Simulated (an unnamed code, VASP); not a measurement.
# Ta2PdSe6: VASP beside the unnamed code

Wanted: the spread between two codes on one cell, functional and k mesh. The cell is taken from a series of VASP runs on this material, whose earlier steps may have relaxed, scaled or displaced it; both programs get it as it stands.

Main program and level: unnamed code; plane waves, with VASP 6.6.1 beside it; band structure at LDA and band structure at LDA, spin-orbit coupling.

## Step 1: The structure

It takes space group C2/m (No. 12, monoclinic). The conventional cell has a = 13.138 Å, b = 3.400 Å, c = 10.751 Å, α = 90.00°, β = 118.28°, γ = 90.00°. Nearest to Ta lie 7 Se at 2.59 to 2.74 Å. Pd has 4 Se at 2.45 Å nearest. Nearest to Se lie 1 Pd at 2.45 Å and 2 Ta at 2.59 Å. Nearest to Se lie 3 Ta at 2.63 to 2.74 Å. Nearest to Se lie 1 Pd at 2.45 Å and 2 Ta at 2.60 Å. Farther neighbours and most contacts between anions are not listed.

Coordinates:

```xyz
9
Lattice="6.5690 -1.6998 0.0000 6.5690 1.6998 0.0000 -5.0943 0.0000 9.4678" Properties=species:S:1:pos:R:3 pbc="T T T"
Ta    7.4244    0.0000    2.7415
Ta    0.6192    0.0000    6.7263
Pd    0.0000    0.0000    0.0000
Se    2.1087    0.0000    1.2382
Se    5.9349    0.0000    8.2296
Se    6.0297    0.0000    5.0948
Se   -1.0480    0.0000    2.2189
Se    9.0916    0.0000    7.2490
Se    2.0139    0.0000    4.3731
```

## Step 2: VASP: band structure, LDA

With cell and atoms fixed, the geometry can't cause a difference; cores, projectors, grids and the points listed under the comparison can.

Lines of VASP's logs that name or quote its potential files are left out.

Contents of INCAR:

```
SYSTEM = Ta2PdSe6
PREC = Accurate
ENCUT = 400
EDIFF = 1E-06
NELM = 100
ISMEAR = 0
SIGMA = 0.02
LREAL = .FALSE.
ALGO = Normal
GGA = CA
NBANDS = 56
LORBIT = 11
LWAVE = .FALSE.
LCHARG = .FALSE.
KPAR = 8
ISIF = 2
```

Contents of POSCAR:

```
Ta2PdSe6
1.0
    6.5689680000     -1.6998340000      0.0000000000
    6.5689680000      1.6998340000      0.0000000000
   -5.0943160000      0.0000000000      9.4678490000
Ta Pd Se
2 1 6
Direct
    0.6773901196      0.6773901196      0.2895620283
    0.3226098804      0.3226098804      0.7104379717
    0.0000000000      0.0000000000      0.0000000000
    0.2112206589      0.2112206589      0.1307840231
    0.7887793411      0.7887793411      0.8692159769
    0.6676103896      0.6676103896      0.5381138066
    0.0111043825      0.0111043825      0.2343583461
    0.9888956175      0.9888956175      0.7656416539
    0.3323896104      0.3323896104      0.4618861934
```

Contents of KPOINTS:

```
Automatic mesh
0
Gamma
12 12 4
0 0 0
```

Contents of KPOINTS_OPT:

```
Line mode
24
Line-mode
Reciprocal
  0.00000000   0.00000000   0.50000000 X
  0.00000000   0.00000000   0.00000000 GAMMA

  0.00000000   0.00000000   0.00000000 GAMMA
  0.00000000  -0.50000000   0.00000000 Y

  0.00000000  -0.50000000   0.50000000 L
  0.00000000   0.00000000   0.00000000 GAMMA

  0.00000000   0.00000000   0.00000000 GAMMA
  0.50000000   0.50000000  -0.50000000 Z

  0.50000000   0.50000000   0.00000000 N
  0.00000000   0.00000000   0.00000000 GAMMA

  0.00000000   0.00000000   0.00000000 GAMMA
  0.50000000   0.00000000  -0.50000000 M

  0.50000000   0.00000000   0.00000000 R
  0.00000000   0.00000000   0.00000000 GAMMA
```

PAW data sets: Ta_pv, Pd and Se (LDA family, release 64).

Run with:

```console
mpirun -np 8 vasp_std
```

Numbers of over 12 decimals in the logs are rounded to 6 here.

Log:

```text
[banner, memory and clock lines left out]
running    8 mpi-ranks, on    1 nodes
 distrk:  each k-point on    1 cores,    8 groups
 distr:  one band on    1 cores,    1 groups

 POSCAR found type information on POSCAR TaPdSe
 POSCAR found :  3 types and       9 ions
|                                                                             |
|           W    W    AA    RRRRR   N    N  II  N    N   GGGG   !!!           |
|           W    W   A  A   R    R  NN   N  II  NN   N  G    G  !!!           |
|           W    W  A    A  R    R  N N  N  II  N N  N  G       !!!           |
|           W WW W  AAAAAA  RRRRR   N  N N  II  N  N N  G  GGG   !            |
|           WW  WW  A    A  R   R   N   NN  II  N   NN  G    G                |
|           W    W  A    A  R    R  N    N  II  N    N   GGGG   !!!           |
|                                                                             |
|     For optimal performance we recommend to set                             |
|       NCORE = 2 up to number-of-cores-per-socket                            |
|     NCORE specifies how many cores store one orbital (NPAR=cpu/NCORE).      |
|     This setting can greatly improve the performance of VASP for DFT.       |
|     The default, NCORE=1 might be grossly inefficient on modern             |
|     multi-core architectures or massively parallel machines. Do your        |
|     Unfortunately you need to use the default for GW and RPA                |
|     calculations (for HF NCORE is supported but not extensively tested      |
|     yet).                                                                   |
|                                                                             |

 LDA part: xc-table for (Slater(with rela. corr.)+CA(PZ))
 , standard interpolation
 POSCAR, INCAR and KPOINTS ok, starting setup
 FFT: planning ... GRIDC
 FFT: planning ... GRID_SOFT
 FFT: planning ... GRID
 WAVECAR not read
 entering main loop
       N       E                     dE             d eps       ncg     rms          rms(c)
DAV:   1     0.404951841113E+03    0.40495E+03   -0.26865E+04 19536   0.882E+02
DAV:   2    -0.390901412544E+02   -0.44404E+03   -0.42095E+03 21720   0.238E+02
DAV:   3    -0.660431903708E+02   -0.26953E+02   -0.26517E+02 22456   0.564E+01
DAV:   4    -0.664500088106E+02   -0.40682E+00   -0.40621E+00 21960   0.742E+00
DAV:   5    -0.664563459049E+02   -0.63371E-02   -0.63366E-02 22824   0.917E-01    0.239E+01
DAV:   6    -0.638183812532E+02    0.26380E+01   -0.84955E+00 20656   0.155E+01    0.112E+01
DAV:   7    -0.633739947429E+02    0.44439E+00   -0.24726E+00 19624   0.909E+00    0.637E+00
DAV:   8    -0.631917707350E+02    0.18222E+00   -0.39544E-01 21272   0.389E+00    0.977E-01
DAV:   9    -0.631881602606E+02    0.36105E-02   -0.52237E-02 21256   0.116E+00    0.482E-01
DAV:  10    -0.631854742423E+02    0.26860E-02   -0.86556E-03 21184   0.644E-01    0.263E-01
DAV:  11    -0.631851939686E+02    0.28027E-03   -0.34982E-03 21312   0.306E-01    0.813E-02
DAV:  12    -0.631851491983E+02    0.44770E-04   -0.48247E-04 20920   0.946E-02    0.594E-02
DAV:  13    -0.631851552669E+02   -0.60685E-05   -0.35093E-05 22400   0.291E-02    0.222E-02
DAV:  14    -0.631851524720E+02    0.27949E-05   -0.10497E-05 21352   0.190E-02    0.655E-03
DAV:  15    -0.631851526217E+02   -0.14978E-06   -0.14935E-06 13104   0.465E-03
   1 F= -.63185153E+02 E0= -.63184902E+02  d E =-.501940E-03
 Start KPOINTS_OPT (optional k-point list driver)
k-point batch [1-164\168]
       N       E                     dE             ncg
DAV:   1     0.367376383971E+04   -0.11896E+06    19664
DAV:   2    -0.690849141676E+05   -0.72759E+05    21952
DAV:   3    -0.734361531828E+05   -0.43512E+04    22392
DAV:   4    -0.735058092731E+05   -0.69656E+02    21352
DAV:   5    -0.735072308012E+05   -0.14215E+01    24624
DAV:   6    -0.735072690208E+05   -0.38220E-01    22528
DAV:   7    -0.735072709275E+05   -0.19067E-02    24472
DAV:   8    -0.735072709698E+05   -0.42348E-04    17440
DAV:   9    -0.735072709721E+05   -0.22626E-05    13352
DAV:  10    -0.735072709726E+05   -0.50972E-06    13112
k-point batch [165-168\168]
       N       E                     dE             ncg
DAV:   1     0.120233827804E+06   -0.25974E+03      464
DAV:   2     0.118409401336E+06   -0.18244E+04      528
DAV:   3     0.118303358890E+06   -0.10604E+03      552
DAV:   4     0.118301601632E+06   -0.17573E+01      504
DAV:   5     0.118301565213E+06   -0.36419E-01      584
DAV:   6     0.118301564095E+06   -0.11184E-02      552
DAV:   7     0.118301564042E+06   -0.52943E-04      608
DAV:   8     0.118301564041E+06   -0.11719E-05      424
DAV:   9     0.118301564041E+06   -0.42666E-07      328
```

OUTCAR, selected parts (step 2):

```text
ion  position               nearest neighbor table
   1  0.677  0.677  0.290-   4 2.59   4 2.59   7 2.60   7 2.60   9 2.63   9 2.63   6 2.74   3 3.34
                             3 3.34
   2  0.323  0.323  0.710-   5 2.59   5 2.59   8 2.60   8 2.60   6 2.63   6 2.63   9 2.74   3 3.34
                             3 3.34
   3  0.000  0.000  0.000-   4 2.45   5 2.45   7 2.45   8 2.45   1 3.34   1 3.34   2 3.34   2 3.34

  LATTYP: Found a base centered monoclinic cell.
 ALAT       =    13.1379360000
 B/A-ratio  =     0.2587672828
 C/A-ratio  =     0.8183463708
 COS(beta)  =    -0.4738289351

 Subroutine GETGRP returns: Found  4 space group operations
 (whereof  4 operations were pure point group operations)

The static configuration has the point symmetry C_2h.

 Found    164 irreducible k-points:

   k-points           NKPTS =    164   k-points in BZ     NKDIM =    164   number of bands    NBANDS=     56

   dimension x,y,z NGX =    48 NGY =   48 NGZ =   70
   dimension x,y,z NGXF=    96 NGYF=   96 NGZF=  140

   ENCUT  =  400.0 eV  29.40 Ry    5.42 a.u.  11.07 11.07 17.53*2*pi/ulx,y,z

   NELECT =      68.0000    total number of electrons

 k-points in reciprocal lattice and weights: Automatic mesh
   0.00000000  0.00000000  0.00000000       0.002
   0.08333333  0.00000000 -0.00000000       0.007
   0.16666667 -0.00000000 -0.00000000       0.007
   0.25000000  0.00000000 -0.00000000       0.007
   0.33333333 -0.00000000 -0.00000000       0.007
   0.41666667  0.00000000 -0.00000000       0.007
   0.50000000  0.00000000 -0.00000000       0.003
   0.08333333  0.08333333 -0.00000000       0.003
   0.16666667  0.08333333 -0.00000000       0.007
[...]
-0.41666667  0.41666667  0.50000000       0.003
   0.50000000  0.50000000  0.50000000       0.002

 average (electrostatic) potential at core
       1 -39.9862       2 -39.9862       3 -77.3249       4 -60.5450       5 -60.5450
       6 -60.4441       7 -60.6346       8 -60.6346       9 -60.4441

 E-fermi :   3.6682

 k-point     1 :       0.0000    0.0000    0.0000
  band No.  band energies     occupation
    ...
     30       2.3076      2.00000
     31       2.6039      2.00000
     32       3.0191      2.00000
     33       3.6559      1.61244
     34       3.6771      0.52791
     35       4.1036      0.00000
     36       5.0217      0.00000
     37       5.3601      0.00000
     38       5.5197      0.00000
     39       6.0840      0.00000
    ...

 k-point     2 :       0.0833    0.0000   -0.0000
  band No.  band energies     occupation
    ...
     30       2.3891      2.00000
     31       2.6526      2.00000
     32       3.0576      2.00000
     33       3.1739      2.00000
     34       3.5810      2.00000
     35       4.2594      0.00000
     36       5.0903      0.00000
     37       5.2666      0.00000
     38       5.7048      0.00000
     39       6.0842      0.00000
    ...

 k-point     3 :       0.1667   -0.0000   -0.0000
  band No.  band energies     occupation
    ...
     30       2.3372      2.00000
     31       2.4111      2.00000
     32       2.5563      2.00000
     33       3.0239      2.00000
     34       3.5120      2.00000
     35       4.4676      0.00000
     36       5.2155      0.00000
     37       5.2496      0.00000
     38       5.8115      0.00000
     39       6.0795      0.00000
    ...

  Total       -2.2274807     -5.2608729     -5.7549687      0.0000000      0.0000000     -0.6562430
  in kB      -16.8787220    -39.8642329    -43.6082411      0.0000000      0.0000000     -4.9726772
  external PRESSURE =     -33.4503987 kB  Pullay stress =       0.0000000 kB

  energy-cutoff  :      400.00
  volume of cell :      211.44
      direct lattice vectors                 reciprocal lattice vectors
     6.568968000 -1.699834000  0.000000000     0.076115457 -0.294146370  0.040955046
     6.568968000  1.699834000  0.000000000     0.076115457  0.294146370  0.040955046
    -5.094316000  0.000000000  9.467849000     0.000000000  0.000000000  0.105620611

 POSITION                                       TOTAL-FORCE (eV/Angst)
 -----------------------------------------------------------------------------------
      7.42439      0.00000      2.74153        -0.005486      0.000000      0.030317
      0.61923      0.00000      6.72632         0.005486      0.000000     -0.030317
      0.00000      0.00000      0.00000         0.000000      0.000000      0.000000
      2.10875      0.00000      1.23824         0.028054      0.000000     -0.011959
      5.93487      0.00000      8.22961        -0.028054      0.000000      0.011959
      6.02970      0.00000      5.09478         0.003496      0.000000      0.023356
     -1.04801      0.00000      2.21887         0.001074      0.000000      0.007175
      9.09163      0.00000      7.24898        -0.001074      0.000000     -0.007175
      2.01392      0.00000      4.37307        -0.003496      0.000000     -0.023356
 -----------------------------------------------------------------------------------
    total drift:                               -0.000000      0.000000      0.000000

  FREE ENERGIE OF THE ION-ELECTRON SYSTEM (eV)
  ---------------------------------------------------
  free  energy   TOTEN  =       -63.1851526217 eV

  energy  without entropy=      -63.1846506813  energy(sigma->0) =      -63.18490165

 total charge
# of ion       s       p       d       tot
------------------------------------------
    1        0.301   6.172   2.312   8.785
    2        0.301   6.172   2.312   8.785
    3        0.469   0.546   8.524   9.538
    4        1.478   2.336   0.053   3.867
    5        1.478   2.336   0.053   3.867
    6        1.477   2.332   0.048   3.858
    7        1.480   2.317   0.053   3.850
    8        1.480   2.317   0.053   3.850
    9        1.477   2.332   0.048   3.858
--------------------------------------------------
tot          9.943  26.859  13.457  50.258

[... 3 further parts left out ...]
```

The run ends at a pressure of -3.35 GPa, with forces up to 0.031 eV/Å.

(Continued in part 2 of 3.)

[Lines on the potential files, build, host, timing and source positions are cut from VASP's logs without a mark.]

[Logs are printed without paths, hosts, clocks, repeated set-up lines and the standing remarks that a program may print on its own settings, such as how far it seeks lower states.]

[Hosts, paths, dates, database ids (printed as entryN), source tags and the programs' standing remarks are cut or masked in the printed files.]
